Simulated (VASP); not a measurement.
# Na2H4Pd (I4/mmm) in VASP: single point with PBEsol

Aim: the single point of Na2H4Pd with PBEsol.

Program: VASP 6.6.1. These are calculated values, not measurements. Logs are shortened: lines on timing, memory, paths and dates and some standing lists are left out, and cuts for length are marked.

**1. The cell of the first run**

The structure is tetragonal, space group I4/mmm (No. 139). The conventional cell has a = 5.274 Å, b = 5.274 Å, c = 6.486 Å, α = 90.00°, β = 90.00°, γ = 90.00°. Within 3.3 Å of Na (site symmetry -4m2) lie 8 H at 2.48 Å and 4 Pd at 3.10 Å and 2 Na at 3.24 Å. H (site symmetry m2m) has 1 Pd at 1.64 Å within 2.2 Å. Pd (site symmetry 4/mmm) has 4 H at 1.64 Å within 2.2 Å.

**2. Single point, PBEsol**

INCAR

```
ALGO     = Normal         # electronic algorithm
EDIFF    = 1E-6           # SCF threshold, eV
ENCUT    = 500            # plane-wave cutoff, eV
GGA      = PS             # functional
GGA_COMPAT= False        
ISIF     = 2              # what is computed and relaxed
ISMEAR   = 1              # smearing method
LASPH    = True           # aspherical terms in the spheres
LCHARG   = True           # write CHGCAR
LELF     = True           # ELF
LREAL    = False          # projectors in reciprocal space
LVHAR    = True         
LWAVE    = False          # write WAVECAR
NBANDS   = 23             # bands
NELM     = 120            # most SCF steps
PREC     = Accurate       # precision mode
SIGMA    = 0.15           # smearing width, eV
```

KPOINTS

```
k-points
0
Gamma
  6 6 6
```

POSCAR

```
Na2H4Pd
1.0
   -2.6369400000      2.6369400000      3.2432200000
    2.6369400000     -2.6369400000      3.2432200000
    2.6369400000      2.6369400000     -3.2432200000
Na H Pd
2 4 1
Direct
    0.7500000000      0.2500000000      0.5000000000
    0.2500000000      0.7500000000      0.5000000000
    0.2201800000      0.2201800000      0.4403700000
    0.7798200000      0.7798200000      0.5596300000
    0.2201800000      0.7798200000      0.0000000000
    0.7798200000      0.2201800000      0.0000000000
    0.0000000000      0.0000000000      0.0000000000
```

Potentials or basis: VASP PAW PBE potentials, release 64 (Na_pv, H, Pd).

The run is started by

```sh
> cat potpaw_PBE.64/Na_pv/POTCAR potpaw_PBE.64/H/POTCAR potpaw_PBE.64/Pd/POTCAR > POTCAR
> mpirun -np 1 vasp_std > vasp.out
```

OUTCAR:

```text
EDIFF = 1E-6
   ENCUT = 500
   GGA = PS
   ISIF = 2
   ISMEAR = 1
   LASPH = True
   LREAL = False
   NELM = 120
   PREC = Accurate

 ion  position               nearest neighbor table
   1  0.750  0.250  0.500-   7 3.10   7 3.10   7 3.10   7 3.10
   2  0.250  0.750  0.500-   7 3.10   7 3.10   7 3.10   7 3.10
   3  0.220  0.220  0.440-   7 1.64
   4  0.780  0.780  0.560-   7 1.64
   5  0.220  0.780  0.000-   7 1.64
   6  0.780  0.220  0.000-   7 1.64
   7  0.000  0.000  0.000-   5 1.64   6 1.64   3 1.64   4 1.64   1 3.10   2 3.10   1 3.10   2 3.10
                             1 3.10   2 3.10   1 3.10   2 3.10

  LATTYP: Found a body centered tetragonal cell.
 ALAT       =     5.2738800000
 C/A-ratio  =     1.2299180110

  Lattice vectors:

 A1 = (  -2.6369400000,   2.6369400000,   3.2432200000)
 A2 = (   2.6369400000,  -2.6369400000,   3.2432200000)
 A3 = (   2.6369400000,   2.6369400000,  -3.2432200000)

Analysis of symmetry for initial positions (statically):
=====================================================================
 Subroutine PRICEL returns:
 Original cell was already a primitive cell.

 Routine SETGRP: Setting up the symmetry group for a
 body centered tetragonal supercell.

 Subroutine GETGRP returns: Found  4 space group operations
 (whereof  4 operations were pure point group operations)
 out of a pool of 16 trial point group operations.

The static configuration has the point symmetry C_2h.

Analysis of symmetry for dynamics (positions and initial velocities):
=====================================================================
 Subroutine PRICEL returns:
 Original cell was already a primitive cell.

 Routine SETGRP: Setting up the symmetry group for a
 body centered tetragonal supercell.

 Subroutine GETGRP returns: Found  4 space group operations
 (whereof  4 operations were pure point group operations)
 out of a pool of 16 trial point group operations.

The dynamic configuration has the point symmetry C_2h.

 Subroutine INISYM returns: Found  4 space group operations
 (whereof  4 operations are pure point group operations),
 and found     1 'primitive' translations

----------------------------------------------------------------------------------------

                                     Primitive cell

  volume of cell :      90.2063

  direct lattice vectors                    reciprocal lattice vectors
    -2.636940000  2.636940000  3.243220000     0.000000000  0.189613719  0.154167772
     2.636940000 -2.636940000  3.243220000     0.189613719  0.000000000  0.154167772
     2.636940000  2.636940000 -3.243220000     0.189613719  0.189613719  0.000000000

  length of vectors
     4.942204073  4.942204073  4.942204073     0.244378936  0.244378936  0.268154293

  position of ions in fractional coordinates (direct lattice)
     0.750000000  0.250000000  0.500000000
     0.250000000  0.750000000  0.500000000
     0.220180000  0.220180000  0.440370000
     0.779820000  0.779820000  0.559630000
     0.220180000  0.779820000  0.000000000
     0.779820000  0.220180000  0.000000000
     0.000000000  0.000000000  0.000000000

  ion indices of the primitive-cell ions
   primitive index   ion index
                 1           1
                 2           2
                 3           3
                 4           4
                 5           5
                 6           6
                 7           7

----------------------------------------------------------------------------------------

 KPOINTS: k-points

Automatic generation of k-mesh.
 Grid dimensions read from file:
 generate k-points for:    6    6    6

 Generating k-lattice:

  Cartesian coordinates                     Fractional coordinates (reciprocal lattice)
     0.000000000  0.031602286  0.025694629     0.166666667  0.000000000  0.000000000
     0.031602286  0.000000000  0.025694629     0.000000000  0.166666667  0.000000000
     0.031602286  0.031602286  0.000000000     0.000000000  0.000000000  0.166666667

  Length of vectors
     0.040729823  0.040729823  0.044692382

  Shift w.r.t. Gamma in fractional coordinates (k-lattice)
     0.000000000  0.000000000  0.000000000

 Subroutine IBZKPT returns following result:
 ===========================================

 Found     68 irreducible k-points:

 Following reciprocal coordinates:
            Coordinates               Weight
  0.000000  0.000000  0.000000      1.000000
  0.166667 -0.000000  0.000000      4.000000
 -0.000000  0.166667 -0.166667      4.000000
  0.333333 -0.000000  0.000000      4.000000
 -0.000000  0.333333 -0.333333      4.000000
  0.500000  0.000000  0.000000      2.000000
[... 16 lines left out ...]
 -0.166667  0.166667  0.000000      2.000000
  0.000000  0.000000 -0.166667      2.000000
 [... further k-points ...]
   k-points           NKPTS =     68   k-points in BZ     NKDIM =     68   number of bands    NBANDS=     23
   number of dos      NEDOS =    301   number of ions     NIONS =      7
   total plane-waves  NPLWV =  46656
   dimension x,y,z NGX =    36 NGY =   36 NGZ =   36
   dimension x,y,z NGXF=    72 NGYF=   72 NGZF=   72
   ions per type =               2   4   1
   NGX,Y,Z   is equivalent  to a cutoff of  12.11, 12.11, 12.11 a.u.
   NGXF,Y,Z  is equivalent  to a cutoff of  24.22, 24.22, 24.22 a.u.
 SYSTEM =  unknown system
   PREC   = accura    normal or accurate (medium, high low for compatibility)
   ISTART =      0    job   : 0-new  1-cont  2-samecut
   ICHARG =      2    charge: 1-file 2-atom 10-const
   ISPIN  =      1    spin polarized calculation?
   LNONCOLLINEAR =      F non collinear calculations
   LSORBIT =      F    spin-orbit coupling
   LASPH  =      T    aspherical Exc in radial PAW
   ENCUT  =  500.0 eV  36.75 Ry    6.06 a.u.   9.01  9.01  9.01*2*pi/ulx,y,z
   NELM   =    120;   NELMIN=  2; NELMDL= -5     # of ELM steps
   EDIFF  = 0.1E-05   stopping-criterion for ELM
   LREAL  =      F    real-space projection
   EDIFFG = 0.1E-04   stopping-criterion for IOM
   NSW    =      0    number of steps for IOM
   IBRION =     -1    ionic relax: 0-MD 1-quasi-New 2-CG
   NFREE  =      0    steps in history (QN), initial steepest desc. (CG)
   ISIF   =      2    stress and relaxation
   ISYM   =      2    0-nonsym 1-usesym 2-fastsym
   POTIM  = 0.5000    time-step for ionic-motion
   TEBEG  =    0.0;   TEEND  =   0.0 temperature during run
   PSTRESS=    0.0 pullay stress
   NELECT =      28.0000    total number of electrons
   NUPDOWN=      -1.0000    fix difference up-down
   EMIN   =  10.00;   EMAX   =-10.00  energy-range for DOS
   EFERMI =   0.00;   METHOD = LEGACY
   ISMEAR =     1;   SIGMA  =   0.15  broadening in eV -4-tet -1-fermi 0-gaus
   EFERMI_NEDOS =   21; number of points for ismear=-14 and -15
   IALGO  =     38    algorithm
   IMIX   =      4    mixing-type and parameters
     AMIX     =   0.40;   BMIX     =  1.00
     AMIX_MAG =   1.60;   BMIX_MAG =  1.00
  volume/ion in A,a.u.               =      12.89        86.96
  Fermi-wavevector in a.u.,A,eV,Ry     =   1.108448  2.094662 16.716884  1.228656
  Thomas-Fermi vector in A             =   2.244975
   LORBIT       =      0    0 simple, 1 ext, 2 COOP (PROOUT), +10 PAW based schemes
   GGA     = PS    functional components
   LHFCALC =     F    Hartree Fock is set to
   AEXX    =    0.0000 exact exchange contribution
   IVDW    =     0    specifies the selected vdW correction
   LEPSILON=     F    determine dielectric tensor
   LRPA    =     F    only Hartree local field effects (RPA)
 non-spin polarized calculation
 Methfessel and Paxton  Order N= 1 SIGMA  =   0.15
  energy-cutoff  :      500.00
  volume of cell :       90.21
 maximum number of plane-waves:      2328
   NGX = 19   NGY = 19   NGZ = 19

 number of electron      28.0000019 magnetization

 Free energy of the ion-electron system (eV)
  ---------------------------------------------------
  ext. energy  EPLUGINS =         0.00000000
  ---------------------------------------------------
  free energy    TOTEN  =       -23.72299523 eV

  energy without entropy =      -23.72895606  energy(sigma->0) =      -23.72498217

 E-fermi :  -0.3106     XC(G=0):  -8.4021

 val. band max:       -0.3201900733   @ k =   0.5000   0.5000   0.5000
 cond. band min:       1.8568718609   @ k =   0.5000   0.5000   0.5000
 fundamental gap:      2.1770619342
 Fermi energy:        -0.3106306506

 k-point     1 :       0.0000    0.0000    0.0000
  band No.  band energies     occupation
      1     -22.1581      2.00000
      2     -22.1241      2.00000
      3     -22.1241      2.00000
      4     -22.1139      2.00000
      5     -22.1139      2.00000
      6     -22.0829      2.00000
[... 15 lines left out ...]
     22       8.3020      0.00000
     23      10.0347      0.00000

 k-point     2 :       0.1667   -0.0000    0.0000
  band No.  band energies     occupation
      1     -22.1534      2.00000
      2     -22.1236      2.00000
      3     -22.1236      2.00000
      4     -22.1150      2.00000
      5     -22.1148      2.00000
      6     -22.0883      2.00000
[... 15 lines left out ...]
     22       9.0899      0.00000
     23       9.4512      0.00000

 k-point     3 :      -0.0000    0.1667   -0.1667
  band No.  band energies     occupation
      1     -22.1534      2.00000
      2     -22.1236      2.00000
      3     -22.1236      2.00000
      4     -22.1150      2.00000
      5     -22.1148      2.00000
      6     -22.0883      2.00000
[... 15 lines left out ...]
     22       9.0899      0.00000
     23       9.4512      0.00000
[... 495 lines left out ...]
 k-point    23 :      -0.1667    0.1667    0.0000
  band No.  band energies     occupation
      1     -22.1590      2.00000
      2     -22.1245      2.00000
      3     -22.1202      2.00000
      4     -22.1189      2.00000
      5     -22.1135      2.00000
      6     -22.0825      2.00000
[... 15 lines left out ...]
     22       9.4673      0.00000
     23      10.6709      0.00000

 k-point    24 :       0.0000    0.0000   -0.1667
  band No.  band energies     occupation
      1     -22.1590      2.00000
      2     -22.1245      2.00000
      3     -22.1203      2.00000
      4     -22.1189      2.00000
      5     -22.1135      2.00000
      6     -22.0825      2.00000
[... 15 lines left out ...]
     22       9.4673      0.00000
     23      10.6708      0.00000

 [... further k-points ...]
[... 5 lines left out ...]
  --------------------------------------------------------------------------------------
  -------------------------------------------------------------------------------------
  Total       -0.1178493     -0.1178493      0.0774391     -0.0007955      0.0000120      0.0000120
  in kB       -2.0931518     -2.0931518      1.3754153     -0.0141289      0.0002139      0.0002138
  external PRESSURE =      -0.9369628 kB  Pullay stress =       0.0000000 kB

 VOLUME and BASIS-vectors are now :
 -----------------------------------------------------------------------------
  energy-cutoff  :      500.00
  volume of cell :       90.21
      direct lattice vectors                 reciprocal lattice vectors
    -2.636940000  2.636940000  3.243220000     0.000000000  0.189613719  0.154167772
     2.636940000 -2.636940000  3.243220000     0.189613719  0.000000000  0.154167772
     2.636940000  2.636940000 -3.243220000     0.189613719  0.189613719  0.000000000

 POSITION                                       TOTAL-FORCE (eV/Angst)
 -----------------------------------------------------------------------------------
      0.00000      2.63694      1.62161         0.000008     -0.000008     -0.000000
      2.63694      0.00000      1.62161        -0.000008      0.000008     -0.000000
      1.16123      1.16123     -0.00003         0.001924      0.001924      0.000027
      1.47571      1.47571      3.24325        -0.001924     -0.001924     -0.000027
      1.47574     -1.47574      3.24322        -0.002269      0.002269      0.000000
     -1.47574      1.47574      3.24322         0.002269     -0.002269      0.000000
      0.00000      0.00000      0.00000         0.000000      0.000000     -0.000000
 -----------------------------------------------------------------------------------
    total drift:                               -0.000000      0.000000      0.000000

  FREE ENERGIE OF THE ION-ELECTRON SYSTEM (eV)
  ---------------------------------------------------
  free  energy   TOTEN  =       -23.7229952268 eV

  energy  without entropy=      -23.7289560554  energy(sigma->0) =      -23.72498217
```

It took 1.9 min on 1 thread of Intel Xeon (Emerald Rapids), shared host; peak memory 0.29 GiB.

Results:

```
Free energy            : -23.7230 eV
Pressure               : -0.1 GPa
Largest force          : 0.003 eV/Å
Band gap on the k mesh : 2.18 eV
```

Forces on the atoms (eV/Å):
```
Na   0.000  0.000  0.000
Na   0.000  0.000  0.000
H    0.002  0.002  0.000
H   -0.002 -0.002  0.000
H   -0.002  0.002  0.000
H    0.002 -0.002  0.000
Pd   0.000  0.000  0.000
```

Levels at points of the mesh, in eV from the valence-band top:
```tsv
k point	band 10	band 11	band 12	band 13	band 14	band 15	band 16	band 17	band 18	band 19
(0.00, 0.00, 0.00)	-1.07	-1.07	-0.85	-0.46	-0.46	5.50	6.69	7.31	7.61	8.35
(0.50, 0.00, 0.00)	-1.45	-1.06	-0.97	-0.50	-0.36	4.48	4.67	6.79	7.34	7.86
(0.00, 0.50, 0.50)	-1.45	-1.06	-0.97	-0.50	-0.36	4.48	4.67	6.79	7.34	7.86
(0.50, 0.50, 0.00)	-1.37	-1.17	-0.90	-0.87	-0.41	3.14	4.34	6.91	8.47	9.94
(0.00, 0.00, 0.50)	-1.37	-1.17	-0.90	-0.87	-0.41	3.14	4.34	6.91	8.47	9.94
(0.50, 0.50, 0.50)	-1.33	-1.33	-0.88	-0.88	0.00	2.18	4.37	5.66	6.41	10.49
```

Caveat: the PAW data sets were made with another functional, which shifts forces and pressure a little.
